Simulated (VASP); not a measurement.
# BPO4: NMR shieldings, part 2 of 3

What are the shielding tensors of BPO4? The cell has space group I-4. The start is a cell from a database of measured crystal structures.

VASP 6.6.1, plane waves and PAW; the level of theory is named at each step.

So far. Step 2 (Ground state): The cell has a gap of 7.24 eV on this mesh. Forces of up to 1.3 eV/Å remain in these settings, with PBE data sets under LDA.

The database entry behind the starting cell is an old determination (1934), so it need not match the best structure at ambient conditions.

### Step 3. Shielding tensors

This step: chemical shifts by linear response (GIPAW), LDA; plane waves and PAW (P, O, B) (VASP 6.6.1).

LCHIMAG computes the induced currents by linear response. It needs tightly converged orbitals and a cutoff well above the default; LEFG adds the field gradients at no cost.

INCAR reads:

```
SYSTEM = BPO4
PREC = Accurate
ENCUT = 560
EDIFF = 1E-09
NELM = 100
ISMEAR = 0
SIGMA = 0.01
LREAL = .FALSE.
ALGO = Normal
GGA = CA
NBANDS = 22
LWAVE = .FALSE.
LCHARG = .FALSE.
KPAR = 2
LCHIMAG = .TRUE.
LEFG = .TRUE.
DQ = 0.001
ICHIBARE = 1
LNMR_SYM_RED = .TRUE.
```

POSCAR reads:

```
BPO4
1.0
   -2.1660000000      2.1660000000      3.3200000000
    2.1660000000     -2.1660000000      3.3200000000
    2.1660000000      2.1660000000     -3.3200000000
P O B
1 4 1
Direct
    0.0000000000      0.0000000000      0.0000000000
    0.0070000000      0.6090000000      0.8780000000
    0.8710000000      0.9930000000      0.6020000000
    0.7310000000      0.1290000000      0.1220000000
    0.3910000000      0.2690000000      0.3980000000
    0.7500000000      0.2500000000      0.5000000000
```

KPOINTS reads:

```
Automatic mesh
0
Gamma
8 8 8
0 0 0
```

Potentials, in the order of the species: P, O and B (LDA family, release 64).

The run is started by

```
> mpirun -np 2 vasp_std
```

Output:

```text
[banner, memory and clock lines left out]
running    2 mpi-ranks, on    1 nodes
 distrk:  each k-point on    1 cores,    2 groups
 distr:  one band on    1 cores,    1 groups

 POSCAR found type information on POSCAR P O B
 POSCAR found :  3 types and       6 ions
 LDA part: xc-table for (Slater(with rela. corr.)+CA(PZ))
 , standard interpolation
 POSCAR, INCAR and KPOINTS ok, starting setup
 FFT: planning ... GRIDC
 FFT: planning ... GRID_SOFT
 FFT: planning ... GRID
 WAVECAR not read
 entering main loop
       N       E                     dE             d eps       ncg     rms          rms(c)
DAV:   1     0.182773956716E+03    0.18277E+03   -0.18408E+04  3432   0.145E+03
DAV:   2    -0.460462820496E+02   -0.22882E+03   -0.22114E+03  4588   0.324E+02
DAV:   3    -0.557468787118E+02   -0.97006E+01   -0.96660E+01  4368   0.696E+01
DAV:   4    -0.558383070701E+02   -0.91428E-01   -0.91386E-01  4188   0.758E+00
DAV:   5    -0.558395674829E+02   -0.12604E-02   -0.12603E-02  4350   0.882E-01    0.235E+01
DAV:   6    -0.508431215651E+02    0.49964E+01   -0.16408E+01  4200   0.283E+01    0.110E+01
DAV:   7    -0.507678654519E+02    0.75256E-01   -0.65304E-01  4362   0.550E+00    0.382E+00
DAV:   8    -0.507246747573E+02    0.43191E-01   -0.39292E-02  4308   0.162E+00    0.963E-01
DAV:   9    -0.507206203958E+02    0.40544E-02   -0.58121E-03  4350   0.585E-01    0.174E-01
DAV:  10    -0.507206870349E+02   -0.66639E-04   -0.28474E-04  4182   0.114E-01    0.106E-01
DAV:  11    -0.507206998163E+02   -0.12781E-04   -0.18793E-05  4338   0.350E-02    0.357E-02
DAV:  12    -0.507207020965E+02   -0.22802E-05   -0.44787E-06  4152   0.161E-02    0.233E-03
DAV:  13    -0.507207022182E+02   -0.12171E-06   -0.43005E-07  4284   0.487E-03    0.136E-03
DAV:  14    -0.507207022119E+02    0.63210E-08   -0.42869E-08  4302   0.156E-03    0.684E-04
DAV:  15    -0.507207022125E+02   -0.62300E-09   -0.22255E-09  3536   0.341E-04
ion   1
     0.0000000     0.0000000    -0.0000000    -0.1844129     0.0000000    -0.0000000
     0.0000365     0.0000000    -0.0000000    -0.1844129     0.0000000    -0.0000000
     0.0000503     0.0000000    -0.0000000    -0.1844129     0.0000000    -0.0000000
     0.0000692     0.0000000    -0.0000000    -0.1844129     0.0000000    -0.0000000
     0.0000953     0.0000000    -0.0000000    -0.1844129     0.0000000    -0.0000000

     0.0000000     0.0000000    -0.0000000     5.0448360     0.0000000    -0.0000000
     0.0000365     0.0000000    -0.0000000     5.0448231     0.0000000    -0.0000000
     0.0000503     0.0000000    -0.0000000     5.0448152     0.0000000    -0.0000000
     0.0000692     0.0000000    -0.0000000     5.0448020     0.0000000    -0.0000000
     0.0000953     0.0000000    -0.0000000     5.0447803     0.0000000    -0.0000000

ion   2
     0.0000000     2.6949893     3.6954526     1.1608932   -22.2781609    -9.9543226
     0.0000293     2.6949893     3.6954526     1.1608931   -22.2781607    -9.9543225
     0.0000403     2.6949893     3.6954526     1.1608931   -22.2781605    -9.9543225
     0.0000555     2.6949892     3.6954525     1.1608931   -22.2781602    -9.9543223
     0.0000765     2.6949892     3.6954524     1.1608931   -22.2781595    -9.9543220

     0.0000000     8.4878336    11.5736249     4.0900130   -78.5709144   -34.9950957
     0.0000293     8.4878314    11.5736219     4.0900119   -78.5708934   -34.9950863
     0.0000403     8.4878300    11.5736199     4.0900111   -78.5708793   -34.9950801
     0.0000555     8.4878275    11.5736166     4.0900099   -78.5708552   -34.9950694
     0.0000765     8.4878234    11.5736109     4.0900078   -78.5708148   -34.9950514

ion   3
     0.0000000    -2.6949893    22.2781609     1.1608932     3.6954526     9.9543226
     0.0000293    -2.6949893    22.2781607     1.1608931     3.6954526     9.9543225
     0.0000403    -2.6949893    22.2781605     1.1608931     3.6954526     9.9543225
     0.0000555    -2.6949892    22.2781602     1.1608931     3.6954525     9.9543223
     0.0000765    -2.6949892    22.2781595     1.1608931     3.6954524     9.9543220

     0.0000000    -8.4878336    78.5709144     4.0900130    11.5736249    34.9950957
     0.0000293    -8.4878314    78.5708934     4.0900119    11.5736219    34.9950863
     0.0000403    -8.4878300    78.5708793     4.0900111    11.5736199    34.9950801
     0.0000555    -8.4878275    78.5708552     4.0900099    11.5736166    34.9950694
     0.0000765    -8.4878234    78.5708148     4.0900078    11.5736109    34.9950514

ion   4
     0.0000000     2.6949893    -3.6954526     1.1608932    22.2781609    -9.9543226
     0.0000293     2.6949893    -3.6954526     1.1608931    22.2781607    -9.9543225
     0.0000403     2.6949893    -3.6954526     1.1608931    22.2781605    -9.9543225
     0.0000555     2.6949892    -3.6954525     1.1608931    22.2781602    -9.9543223
     0.0000765     2.6949892    -3.6954524     1.1608931    22.2781595    -9.9543220

     0.0000000     8.4878336   -11.5736249     4.0900130    78.5709144   -34.9950957
     0.0000293     8.4878314   -11.5736219     4.0900119    78.5708934   -34.9950863
     0.0000403     8.4878300   -11.5736199     4.0900111    78.5708793   -34.9950801
     0.0000555     8.4878275   -11.5736166     4.0900099    78.5708552   -34.9950694
     0.0000765     8.4878234   -11.5736109     4.0900078    78.5708148   -34.9950514

ion   5
     0.0000000    -2.6949893   -22.2781609     1.1608932    -3.6954526     9.9543226
     0.0000293    -2.6949893   -22.2781607     1.1608931    -3.6954526     9.9543225
     0.0000403    -2.6949893   -22.2781605     1.1608931    -3.6954526     9.9543225
     0.0000555    -2.6949892   -22.2781602     1.1608931    -3.6954525     9.9543223
     0.0000765    -2.6949892   -22.2781595     1.1608931    -3.6954524     9.9543220

     0.0000000    -8.4878336   -78.5709144     4.0900130   -11.5736249    34.9950957
     0.0000293    -8.4878314   -78.5708934     4.0900119   -11.5736219    34.9950863
     0.0000403    -8.4878300   -78.5708793     4.0900111   -11.5736199    34.9950801
     0.0000555    -8.4878275   -78.5708552     4.0900099   -11.5736166    34.9950694
     0.0000765    -8.4878234   -78.5708148     4.0900078   -11.5736109    34.9950514

ion   6
     0.0000000     0.0000000    -0.0000000    -0.6932566    -0.0000000    -0.0000000
     0.0000257     0.0000000    -0.0000000    -0.6932566    -0.0000000    -0.0000000
     0.0000354     0.0000000    -0.0000000    -0.6932566    -0.0000000    -0.0000000
     0.0000487     0.0000000    -0.0000000    -0.6932566    -0.0000000    -0.0000000
     0.0000671     0.0000000    -0.0000000    -0.6932566    -0.0000000    -0.0000000

[...]
RMM:   7    -0.108516011991E+03   -0.16702E-04   -0.25222E-05  6497   0.157E-02
RMM:   8    -0.108516013531E+03   -0.15399E-05   -0.40225E-06  5902   0.509E-03
RMM:   9    -0.108516013691E+03   -0.15969E-06   -0.23331E-07  5205   0.133E-03
RMM:  10    -0.108516013705E+03   -0.13518E-07   -0.33184E-08  4489   0.443E-04
RMM:  11    -0.108516013706E+03   -0.16515E-08   -0.25403E-09  3740   0.152E-04
RMM:  12    -0.108516013706E+03   -0.15656E-09   -0.36672E-10  3311   0.790E-05
BDIR= 3  IDIR= 1  IQ=  0
DAV:   1    -0.429803953208E+03   -0.42980E+03   -0.55582E-10  2868   0.161E-04
DAV:   2    -0.429803953208E+03    0.60368E-10   -0.67266E-11  2688   0.588E-05
       N       E                     dE             d eps       ncg     rms
RMM:   1    -0.105228374025E+03   -0.10523E+03   -0.14302E+02  5539   0.611E+01
RMM:   2    -0.108235580356E+03   -0.30072E+01   -0.60780E+00  6498   0.115E+01
RMM:   3    -0.108500558644E+03   -0.26498E+00   -0.28695E-01  6543   0.234E+00
RMM:   4    -0.108514862288E+03   -0.14304E-01   -0.30564E-02  6555   0.636E-01
RMM:   5    -0.108516532429E+03   -0.16701E-02   -0.25224E-03  6548   0.179E-01
RMM:   6    -0.108516680483E+03   -0.14805E-03   -0.36939E-04  6591   0.560E-02
RMM:   7    -0.108516697084E+03   -0.16601E-04   -0.25081E-05  6491   0.156E-02
RMM:   8    -0.108516698610E+03   -0.15263E-05   -0.39555E-06  5893   0.507E-03
RMM:   9    -0.108516698772E+03   -0.16179E-06   -0.24526E-07  5198   0.135E-03
RMM:  10    -0.108516698786E+03   -0.13664E-07   -0.32951E-08  4476   0.443E-04
RMM:  11    -0.108516698787E+03   -0.16633E-08   -0.25636E-09  3734   0.153E-04
RMM:  12    -0.108516698788E+03   -0.15498E-09   -0.35709E-10  3299   0.788E-05
BDIR= 3  IDIR= 1  IQ=  1
DAV:   1    -0.429806667350E+03   -0.42981E+03   -0.28768E-02  3786   0.106E+00
DAV:   2    -0.429806805841E+03   -0.13849E-03   -0.13849E-03  4254   0.262E-01
DAV:   3    -0.429806807160E+03   -0.13188E-05   -0.13188E-05  4104   0.247E-02
DAV:   4    -0.429806807189E+03   -0.29140E-07   -0.29127E-07  4236   0.373E-03
DAV:   5    -0.429806807190E+03   -0.85311E-09   -0.83937E-09  4044   0.544E-04
       N       E                     dE             d eps       ncg     rms
RMM:   1    -0.105229004393E+03   -0.10523E+03   -0.14302E+02  5540   0.611E+01
RMM:   2    -0.108235881401E+03   -0.30069E+01   -0.60751E+00  6499   0.115E+01
RMM:   3    -0.108500623194E+03   -0.26474E+00   -0.28670E-01  6543   0.234E+00
RMM:   4    -0.108514906247E+03   -0.14283E-01   -0.30516E-02  6556   0.636E-01
RMM:   5    -0.108516573044E+03   -0.16668E-02   -0.25176E-03  6552   0.179E-01
RMM:   6    -0.108516720753E+03   -0.14771E-03   -0.36848E-04  6594   0.559E-02
RMM:   7    -0.108516737304E+03   -0.16551E-04   -0.25009E-05  6498   0.156E-02
RMM:   8    -0.108516738826E+03   -0.15224E-05   -0.39537E-06  5899   0.506E-03
RMM:   9    -0.108516738987E+03   -0.16006E-06   -0.24191E-07  5208   0.134E-03
RMM:  10    -0.108516739000E+03   -0.13418E-07   -0.32150E-08  4486   0.439E-04
RMM:  11    -0.108516739002E+03   -0.16574E-08   -0.25689E-09  3748   0.153E-04
RMM:  12    -0.108516739002E+03   -0.15521E-09   -0.35555E-10  3317   0.788E-05
BDIR= 3  IDIR= 2  IQ= -1
DAV:   1    -0.429803979410E+03   -0.42980E+03   -0.29008E-02  3864   0.106E+00
DAV:   2    -0.429804116798E+03   -0.13739E-03   -0.13739E-03  4332   0.262E-01
DAV:   3    -0.429804118126E+03   -0.13278E-05   -0.13279E-05  4080   0.247E-02
DAV:   4    -0.429804118154E+03   -0.28202E-07   -0.28195E-07  4326   0.374E-03
DAV:   5    -0.429804118155E+03   -0.79831E-09   -0.77123E-09  3958   0.535E-04
       N       E                     dE             d eps       ncg     rms
RMM:   1    -0.105481612825E+03   -0.10548E+03   -0.14484E+02  5546   0.611E+01
RMM:   2    -0.108496049757E+03   -0.30144E+01   -0.59212E+00  6506   0.116E+01
RMM:   3    -0.108751317831E+03   -0.25527E+00   -0.28172E-01  6541   0.233E+00
RMM:   4    -0.108765116115E+03   -0.13798E-01   -0.27971E-02  6547   0.629E-01
RMM:   5    -0.108766713567E+03   -0.15975E-02   -0.25226E-03  6556   0.179E-01
RMM:   6    -0.108766854731E+03   -0.14116E-03   -0.33383E-04  6583   0.550E-02
RMM:   7    -0.108766870645E+03   -0.15913E-04   -0.24999E-05  6498   0.157E-02
RMM:   8    -0.108766872114E+03   -0.14695E-05   -0.37679E-06  5893   0.505E-03
RMM:   9    -0.108766872262E+03   -0.14754E-06   -0.22327E-07  5211   0.132E-03
RMM:  10    -0.108766872274E+03   -0.12649E-07   -0.29990E-08  4544   0.438E-04
RMM:  11    -0.108766872276E+03   -0.15154E-08   -0.24148E-09  3760   0.151E-04
RMM:  12    -0.108766872276E+03   -0.14472E-09   -0.32607E-10  3314   0.784E-05
BDIR= 3  IDIR= 2  IQ=  0
DAV:   1    -0.429803953208E+03   -0.42980E+03   -0.55603E-10  2868   0.161E-04
DAV:   2    -0.429803953208E+03   -0.68212E-11   -0.67889E-11  2688   0.588E-05
       N       E                     dE             d eps       ncg     rms
RMM:   1    -0.105479945390E+03   -0.10548E+03   -0.14484E+02  5546   0.611E+01
RMM:   2    -0.108494248777E+03   -0.30143E+01   -0.59221E+00  6506   0.116E+01
RMM:   3    -0.108749589229E+03   -0.25534E+00   -0.28178E-01  6540   0.233E+00
RMM:   4    -0.108763391438E+03   -0.13802E-01   -0.27985E-02  6547   0.629E-01
RMM:   5    -0.108764989732E+03   -0.15983E-02   -0.25239E-03  6552   0.179E-01
RMM:   6    -0.108765130983E+03   -0.14125E-03   -0.33408E-04  6580   0.551E-02
RMM:   7    -0.108765146909E+03   -0.15926E-04   -0.25019E-05  6491   0.157E-02
RMM:   8    -0.108765148379E+03   -0.14708E-05   -0.37648E-06  5886   0.505E-03
RMM:   9    -0.108765148528E+03   -0.14823E-06   -0.22488E-07  5203   0.133E-03
RMM:  10    -0.108765148540E+03   -0.12748E-07   -0.30298E-08  4533   0.440E-04
RMM:  11    -0.108765148542E+03   -0.15200E-08   -0.24183E-09  3751   0.151E-04
RMM:  12    -0.108765148542E+03   -0.14498E-09   -0.32634E-10  3299   0.784E-05
BDIR= 3  IDIR= 2  IQ=  1
DAV:   1    -0.429803640385E+03   -0.42980E+03   -0.29008E-02  3834   0.106E+00
DAV:   2    -0.429803777756E+03   -0.13737E-03   -0.13737E-03  4332   0.262E-01
DAV:   3    -0.429803779083E+03   -0.13268E-05   -0.13268E-05  4056   0.247E-02
DAV:   4    -0.429803779111E+03   -0.28192E-07   -0.28190E-07  4326   0.374E-03
DAV:   5    -0.429803779112E+03   -0.75545E-09   -0.77211E-09  3946   0.535E-04
       N       E                     dE             d eps       ncg     rms
RMM:   1    -0.105477673172E+03   -0.10548E+03   -0.14483E+02  5546   0.611E+01
RMM:   2    -0.108491823044E+03   -0.30141E+01   -0.59230E+00  6505   0.116E+01
RMM:   3    -0.108747232947E+03   -0.25541E+00   -0.28183E-01  6541   0.233E+00
RMM:   4    -0.108761038686E+03   -0.13806E-01   -0.27998E-02  6547   0.630E-01
RMM:   5    -0.108762637760E+03   -0.15991E-02   -0.25251E-03  6556   0.179E-01
RMM:   6    -0.108762779091E+03   -0.14133E-03   -0.33432E-04  6583   0.551E-02
RMM:   7    -0.108762795030E+03   -0.15939E-04   -0.25047E-05  6498   0.157E-02
RMM:   8    -0.108762796502E+03   -0.14718E-05   -0.37658E-06  5891   0.506E-03
RMM:   9    -0.108762796651E+03   -0.14846E-06   -0.22532E-07  5213   0.133E-03
RMM:  10    -0.108762796663E+03   -0.12780E-07   -0.30380E-08  4546   0.441E-04
RMM:  11    -0.108762796665E+03   -0.15231E-08   -0.24219E-09  3766   0.151E-04
RMM:  12    -0.108762796665E+03   -0.14523E-09   -0.32760E-10  3315   0.784E-05
       N       E                     dE             d eps       ncg     rms
RLQ:   1    -0.138755237165E+01   -0.13876E+01   -0.25459E+00  5411   0.720E+00
RLQ:   2    -0.142727723861E+01   -0.39725E-01   -0.68197E-02  6488   0.109E+00
RLQ:   3    -0.142995676751E+01   -0.26795E-02   -0.36412E-03  6531   0.219E-01
RLQ:   4    -0.143011218737E+01   -0.15542E-03   -0.37942E-04  6559   0.616E-02
RLQ:   5    -0.143012979026E+01   -0.17603E-04   -0.25396E-05  6527   0.165E-02
RLQ:   6    -0.143013110648E+01   -0.13162E-05   -0.39575E-06  6164   0.520E-03
RLQ:   7    -0.143013123186E+01   -0.12537E-06   -0.15921E-07  5380   0.123E-03
RLQ:   8    -0.143013124007E+01   -0.82189E-08   -0.23051E-08  4670   0.396E-04
RLQ:   9    -0.143013124110E+01   -0.10220E-08   -0.13157E-09  3831   0.127E-04
RLQ:  10    -0.143013124116E+01   -0.66410E-10   -0.18151E-10  3206   0.676E-05
```

Wall time 36 min (2 MPI ranks of AMD EPYC 7R43, shared host); peak memory 1.3 GiB.

[end of part 2 of 3]

[Lines on the potential files, build, host, timing and source positions are cut from VASP's logs without a mark.]

[Logs are printed without paths, hosts, clocks, repeated set-up lines and the standing remarks that a program may print on its own settings, such as how far it seeks lower states.]

[Hosts, paths, dates, database ids (printed as entryN), source tags and the programs' standing remarks are cut or masked in the printed files.]
